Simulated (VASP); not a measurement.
# Rb2ScTlCl6 (I4/m) in VASP: single point with PBEsol

Aim: the single point of Rb2ScTlCl6 with PBEsol.

Program: VASP 6.6.1. These are calculated values, not measurements. Logs are shortened: lines on timing, memory, paths and dates and some standing lists are left out, and cuts for length are marked.

**1. The cell of the first run**

It takes space group I4/m (No. 87, tetragonal). The conventional cell has a = 7.472 Å, b = 7.472 Å, c = 11.076 Å, α = 90.00°, β = 90.00°, γ = 90.00°. Within 4.7 Å of Rb (site symmetry -4) lie 12 Cl at 3.33 to 4.44 Å and 4 Sc at 4.65 Å and 4 Tl at 4.65 Å. Sc (site symmetry 4/m) has 6 Cl at 2.47 to 2.49 Å within 3.3 Å. Tl (site symmetry 4/m) has 6 Cl at 3.05 to 3.06 Å within 4.0 Å. Cl (site symmetry 4) has 1 Sc at 2.49 Å and 1 Tl at 3.05 Å within 3.3 Å. Cl (site symmetry m) has 1 Sc at 2.47 Å and 1 Tl at 3.06 Å and 2 Rb at 3.33 Å and 5 Cl at 3.50 to 3.71 Å within 3.8 Å.

**2. Single point, PBEsol (atoms displaced along a vibrational mode, then relaxed in part)**

INCAR reads:

```
SYSTEM = Rb2ScTlCl6
PREC = Accurate ; ENCUT = 520
EDIFF = 1E-7 ; ISMEAR = 0
SIGMA = 0.05 ; LREAL = .FALSE.
LASPH = .TRUE. ; NELM = 100
ALGO = Normal ; ISIF = 2
LWAVE = .FALSE. ; LCHARG = .FALSE.
GGA = PS ; NBANDS = 53
```

KPOINTS reads:

```
Automatic mesh
0
G
  4 4 4
  0 0 0
```

POSCAR reads:

```
Rb2ScTlCl6
1.0
    0.0000000000      5.2833617809      5.2833617809
    5.5382165667      0.0000000000      5.2833617809
    5.5382165667      5.2833617809      0.0000000000
Rb Sc Tl Cl
2 1 1 6
Direct
    0.7500000000      0.7500000000      0.7500000000
    0.2500000000      0.2500000000      0.2500000000
    0.0000000000      0.0000000000      0.0000000000
    0.5000000000      0.5000000000      0.5000000000
    0.7755092656      0.2244907344      0.2244907344
    0.1440699361      0.2978134995      0.7021865005
    0.2244907344      0.7755092656      0.7755092656
    0.2978134995      0.8559300639      0.1440699361
    0.7021865005      0.1440699361      0.8559300639
    0.8559300639      0.7021865005      0.2978134995
```

Potentials or basis: VASP PAW PBE potentials, release 64 (Rb_sv, Sc_sv, Tl_d, Cl).

Command:

```
$ cat potpaw_PBE.64/Rb_sv/POTCAR potpaw_PBE.64/Sc_sv/POTCAR potpaw_PBE.64/Tl_d/POTCAR potpaw_PBE.64/Cl/POTCAR > POTCAR
$ mpirun -np 1 vasp_std > vasp.out
```

OUTCAR:

```text
SYSTEM = Rb2ScTlCl6
   PREC = Accurate
   ENCUT = 520
   EDIFF = 1E-7
   ISMEAR = 0
   LREAL = .FALSE.
   LASPH = .TRUE.
   NELM = 100
   ISIF = 2
   GGA = PS

 ion  position               nearest neighbor table
   1  0.750  0.750  0.750-   6 3.33   8 3.33   9 3.33  10 3.33   7 3.75   5 3.75   5 3.75   7 3.75
                             4 4.65   4 4.65   4 4.65   4 4.65   2 5.28   2 5.28   2 5.28   2 5.28
   2  0.250  0.250  0.250-   6 3.33   8 3.33   9 3.33  10 3.33   5 3.75   7 3.75   7 3.75   5 3.75
                             4 4.65   4 4.65   4 4.65   4 4.65   1 5.28   1 5.28   1 5.28   1 5.28
   3  0.000  0.000  0.000-   6 2.47   8 2.47   9 2.47  10 2.47   7 2.49   5 2.49
   4  0.500  0.500  0.500-   5 3.05   7 3.05   6 3.06   8 3.06   9 3.06  10 3.06   2 4.65   2 4.65
                             1 4.65   2 4.65   2 4.65   1 4.65   1 4.65   1 4.65
   5  0.776  0.224  0.224-   3 2.49   4 3.05   2 3.75   1 3.75   1 3.75   2 3.75
   6  0.144  0.298  0.702-   3 2.47   4 3.06   1 3.33   2 3.33
   7  0.224  0.776  0.776-   3 2.49   4 3.05   1 3.75   1 3.75   2 3.75   2 3.75
   8  0.298  0.856  0.144-   3 2.47   4 3.06   1 3.33   2 3.33
   9  0.702  0.144  0.856-   3 2.47   4 3.06   1 3.33   2 3.33
  10  0.856  0.702  0.298-   3 2.47   4 3.06   1 3.33   2 3.33

  LATTYP: Found a body centered tetragonal cell.
 ALAT       =     7.4718018855
 C/A-ratio  =     1.4824313202

  Lattice vectors:

 A1 = (   5.5382165667,   0.0000000000,   5.2833617809)
 A2 = (   5.5382165667,   0.0000000000,  -5.2833617809)
 A3 = (  -5.5382165667,   5.2833617809,   0.0000000000)

Analysis of symmetry for initial positions (statically):
=====================================================================
 Subroutine PRICEL returns:
 Original cell was already a primitive cell.

 Routine SETGRP: Setting up the symmetry group for a
 body centered tetragonal supercell.

 Subroutine GETGRP returns: Found  8 space group operations
 (whereof  8 operations were pure point group operations)
 out of a pool of 16 trial point group operations.

The static configuration has the point symmetry C_4h.

Analysis of symmetry for dynamics (positions and initial velocities):
=====================================================================
 Subroutine PRICEL returns:
 Original cell was already a primitive cell.

 Routine SETGRP: Setting up the symmetry group for a
 body centered tetragonal supercell.

 Subroutine GETGRP returns: Found  8 space group operations
 (whereof  8 operations were pure point group operations)
 out of a pool of 16 trial point group operations.

The dynamic configuration has the point symmetry C_4h.

 Subroutine INISYM returns: Found  8 space group operations
 (whereof  8 operations are pure point group operations),
 and found     1 'primitive' translations

----------------------------------------------------------------------------------------

                                     Primitive cell

  volume of cell :     309.1866

  direct lattice vectors                    reciprocal lattice vectors
     0.000000000  5.283361781  5.283361781    -0.090281771  0.094636714  0.094636714
     5.538216567  0.000000000  5.283361781     0.090281771 -0.094636714  0.094636714
     5.538216567  5.283361781  0.000000000     0.090281771  0.094636714 -0.094636714

  length of vectors
     7.471801885  7.654133161  7.654133161     0.161440434  0.161440434  0.161440434

  position of ions in fractional coordinates (direct lattice)
     0.750000000  0.750000000  0.750000000
     0.250000000  0.250000000  0.250000000
     0.000000000  0.000000000  0.000000000
     0.500000000  0.500000000  0.500000000
     0.775509266  0.224490734  0.224490734
     0.144069936  0.297813500  0.702186500
     0.224490734  0.775509266  0.775509266
     0.297813500  0.855930064  0.144069936
     0.702186500  0.144069936  0.855930064
     0.855930064  0.702186500  0.297813500

  ion indices of the primitive-cell ions
   primitive index   ion index
                 1           1
                 2           2
                 3           3
                 4           4
                 5           5
                 6           6
                 7           7
                 8           8
                 9           9
                10          10

----------------------------------------------------------------------------------------

 KPOINTS: Automatic mesh

Automatic generation of k-mesh.
 Grid dimensions read from file:
 generate k-points for:    4    4    4

 Generating k-lattice:

  Cartesian coordinates                     Fractional coordinates (reciprocal lattice)
    -0.022570443  0.023659179  0.023659179     0.250000000  0.000000000  0.000000000
     0.022570443 -0.023659179  0.023659179     0.000000000  0.250000000  0.000000000
     0.022570443  0.023659179 -0.023659179     0.000000000  0.000000000  0.250000000

  Length of vectors
     0.040360108  0.040360108  0.040360108

  Shift w.r.t. Gamma in fractional coordinates (k-lattice)
     0.000000000  0.000000000  0.000000000

 Subroutine IBZKPT returns following result:
 ===========================================

 Found     14 irreducible k-points:

 Following reciprocal coordinates:
            Coordinates               Weight
  0.000000  0.000000  0.000000      1.000000
  0.250000  0.000000  0.000000      8.000000
  0.500000  0.000000  0.000000      4.000000
  0.250000  0.250000  0.000000      4.000000
  0.500000  0.250000  0.000000      8.000000
 -0.250000 -0.250000  0.250000      8.000000
 -0.250000  0.250000 -0.000000      8.000000
  0.500000  0.500000  0.000000      2.000000
  0.000000  0.250000  0.250000      2.000000
  0.500000  0.250000  0.250000      4.000000
 -0.250000  0.250000  0.250000      8.000000
 -0.250000  0.500000  0.250000      4.000000
  0.500000 -0.250000  0.250000      2.000000
  0.000000  0.500000  0.500000      1.000000
   k-points           NKPTS =     14   k-points in BZ     NKDIM =     14   number of bands    NBANDS=     53
   number of dos      NEDOS =    301   number of ions     NIONS =     10
   total plane-waves  NPLWV = 201600
   dimension x,y,z NGX =    56 NGY =   60 NGZ =   60
   dimension x,y,z NGXF=   112 NGYF=  120 NGZF=  120
   ions per type =               2   1   1   6
   NGX,Y,Z   is equivalent  to a cutoff of  12.46, 13.03, 13.03 a.u.
   NGXF,Y,Z  is equivalent  to a cutoff of  24.92, 26.06, 26.06 a.u.
 SYSTEM =  Rb2ScTlCl6
   PREC   = accura    normal or accurate (medium, high low for compatibility)
   ISTART =      0    job   : 0-new  1-cont  2-samecut
   ICHARG =      2    charge: 1-file 2-atom 10-const
   ISPIN  =      1    spin polarized calculation?
   LNONCOLLINEAR =      F non collinear calculations
   LSORBIT =      F    spin-orbit coupling
   LASPH  =      T    aspherical Exc in radial PAW
   ENCUT  =  520.0 eV  38.22 Ry    6.18 a.u.  13.89 14.23 14.23*2*pi/ulx,y,z
   NELM   =    100;   NELMIN=  2; NELMDL= -5     # of ELM steps
   EDIFF  = 0.1E-06   stopping-criterion for ELM
   LREAL  =      F    real-space projection
   EDIFFG = 0.1E-05   stopping-criterion for IOM
   NSW    =      0    number of steps for IOM
   IBRION =     -1    ionic relax: 0-MD 1-quasi-New 2-CG
   NFREE  =      0    steps in history (QN), initial steepest desc. (CG)
   ISIF   =      2    stress and relaxation
   ISYM   =      2    0-nonsym 1-usesym 2-fastsym
   POTIM  = 0.5000    time-step for ionic-motion
   TEBEG  =    0.0;   TEEND  =   0.0 temperature during run
   PSTRESS=    0.0 pullay stress
   NELECT =      84.0000    total number of electrons
   NUPDOWN=      -1.0000    fix difference up-down
   EMIN   =  10.00;   EMAX   =-10.00  energy-range for DOS
   EFERMI =   0.00;   METHOD = LEGACY
   ISMEAR =     0;   SIGMA  =   0.05  broadening in eV -4-tet -1-fermi 0-gaus
   EFERMI_NEDOS =   21; number of points for ismear=-14 and -15
   IALGO  =     38    algorithm
   IMIX   =      4    mixing-type and parameters
     AMIX     =   0.40;   BMIX     =  1.00
     AMIX_MAG =   1.60;   BMIX_MAG =  1.00
  volume/ion in A,a.u.               =      30.92       208.65
  Fermi-wavevector in a.u.,A,eV,Ry     =   1.060297  2.003672 15.296087  1.124231
  Thomas-Fermi vector in A             =   2.195673
   LORBIT       =      0    0 simple, 1 ext, 2 COOP (PROOUT), +10 PAW based schemes
   GGA     = PS    functional components
   LHFCALC =     F    Hartree Fock is set to
   AEXX    =    0.0000 exact exchange contribution
   IVDW    =     0    specifies the selected vdW correction
   LEPSILON=     F    determine dielectric tensor
   LRPA    =     F    only Hartree local field effects (RPA)
 non-spin polarized calculation
 Gauss-broadening in eV      SIGMA  =   0.05
  energy-cutoff  :      520.00
  volume of cell :      309.19
 maximum number of plane-waves:      8384
   NGX = 27   NGY = 29   NGZ = 29

 number of electron      83.9999998 magnetization

 Free energy of the ion-electron system (eV)
  ---------------------------------------------------
  ext. energy  EPLUGINS =         0.00000000
  ---------------------------------------------------
  free energy    TOTEN  =       -41.77473763 eV

  energy without entropy =      -41.77473763  energy(sigma->0) =      -41.77473763

 E-fermi :   0.3585     XC(G=0):  -8.0849

 val. band max:        0.0319622186   @ k =   0.5000   0.0000   0.0000
 cond. band min:       3.4080256818   @ k =   0.5000   0.0000   0.0000
 fundamental gap:      3.3760634631
 Fermi energy:         0.3584771670

 k-point     1 :       0.0000    0.0000    0.0000
  band No.  band energies     occupation
      1     -48.3746      2.00000
      2     -27.1036      2.00000
      3     -27.0910      2.00000
      4     -27.0910      2.00000
      5     -24.9576      2.00000
      6     -24.9552      2.00000
[... 45 lines left out ...]
     52       6.2945      0.00000
     53       6.7782      0.00000
[... 726 lines left out ...]
     52       6.6275      0.00000
     53       7.2090      0.00000

------------------------ aborting loop because EDIFF is reached ----------------------------------------

  FORCE on cell =-STRESS in cart. coord.  units (eV):
  Direction    XX          YY          ZZ          XY          YZ          ZX
  --------------------------------------------------------------------------------------
  -------------------------------------------------------------------------------------
  Total        0.0741523      0.0428405      0.0428405      0.0000000     -0.0000002      0.0000000
  in kB        0.3842507      0.2219955      0.2219955      0.0000000     -0.0000010      0.0000000
  external PRESSURE =       0.2760806 kB  Pullay stress =       0.0000000 kB

 VOLUME and BASIS-vectors are now :
 -----------------------------------------------------------------------------
  energy-cutoff  :      520.00
  volume of cell :      309.19
      direct lattice vectors                 reciprocal lattice vectors
     0.000000000  5.283361781  5.283361781    -0.090281771  0.094636714  0.094636714
     5.538216567  0.000000000  5.283361781     0.090281771 -0.094636714  0.094636714
     5.538216567  5.283361781  0.000000000     0.090281771  0.094636714 -0.094636714

 POSITION                                       TOTAL-FORCE (eV/Angst)
 -----------------------------------------------------------------------------------
      8.30732      7.92504      7.92504         0.000000      0.000000     -0.000000
      2.76911      2.64168      2.64168         0.000000      0.000000      0.000000
      0.00000      0.00000      0.00000         0.000000      0.000000      0.000000
      5.53822      5.28336      5.28336         0.000000      0.000000      0.000000
      2.48656      5.28336      5.28336         0.022702      0.000000      0.000000
      5.53822      4.47108      2.33463         0.000000     -0.004613      0.019846
      8.58988      5.28336      5.28336        -0.022702      0.000000      0.000000
      5.53822      2.33463      6.09564         0.000000      0.019846      0.004613
      5.53822      8.23209      4.47108         0.000000     -0.019846     -0.004613
      5.53822      6.09564      8.23209         0.000000      0.004613     -0.019846
 -----------------------------------------------------------------------------------
    total drift:                               -0.000000      0.000000      0.000000

  FREE ENERGIE OF THE ION-ELECTRON SYSTEM (eV)
  ---------------------------------------------------
  free  energy   TOTEN  =       -41.7747376268 eV

  energy  without entropy=      -41.7747376268  energy(sigma->0) =      -41.77473763
```

Wall time 4.7 min (1 thread of AMD EPYC 7R13 (Zen 3), shared host); peak memory 0.59 GiB.

What came out:

| Quantity | Value |
| --- | --- |
| Free energy | -41.7747 eV |
| Pressure | 0.0 GPa |
| Largest force | 0.023 eV/Å |
| Band gap on the k mesh | 3.38 eV |

Forces in eV/Å, atoms in the order of the input:
```
Rb   0.000  0.000  0.000
Rb   0.000  0.000  0.000
Sc   0.000  0.000  0.000
Tl   0.000  0.000  0.000
Cl   0.023  0.000  0.000
Cl   0.000 -0.005  0.020
Cl  -0.023  0.000  0.000
Cl   0.000  0.020  0.005
Cl   0.000 -0.020 -0.005
Cl   0.000  0.005 -0.020
```

Levels at points of the mesh, in eV from the valence-band top:
| k point | band 39 | band 40 | band 41 | band 42 | band 43 | band 44 | band 45 | band 46 |
| --- | --- | --- | --- | --- | --- | --- | --- | --- |
| (0.00, 0.00, 0.00) | -0.91 | -0.84 | -0.84 | -0.36 | 3.49 | 3.49 | 3.54 | 4.79 |
| (0.50, 0.00, 0.00) | -0.98 | -0.95 | -0.86 | 0.00 | 3.38 | 3.41 | 3.58 | 4.25 |
| (0.50, 0.50, 0.00) | -1.10 | -0.85 | -0.77 | -0.64 | 3.44 | 3.63 | 3.78 | 5.16 |
| (0.00, 0.50, 0.50) | -1.06 | -0.92 | -0.92 | -0.21 | 3.50 | 3.63 | 3.63 | 5.14 |

Caveat: the cell differs from its parent crystal (atoms displaced along a vibrational mode, then relaxed in part); the PAW data sets were made with another functional, which shifts forces and pressure a little; spin-orbit coupling is left out, which moves the levels of the heavy elements. A k mesh can miss the band edges.
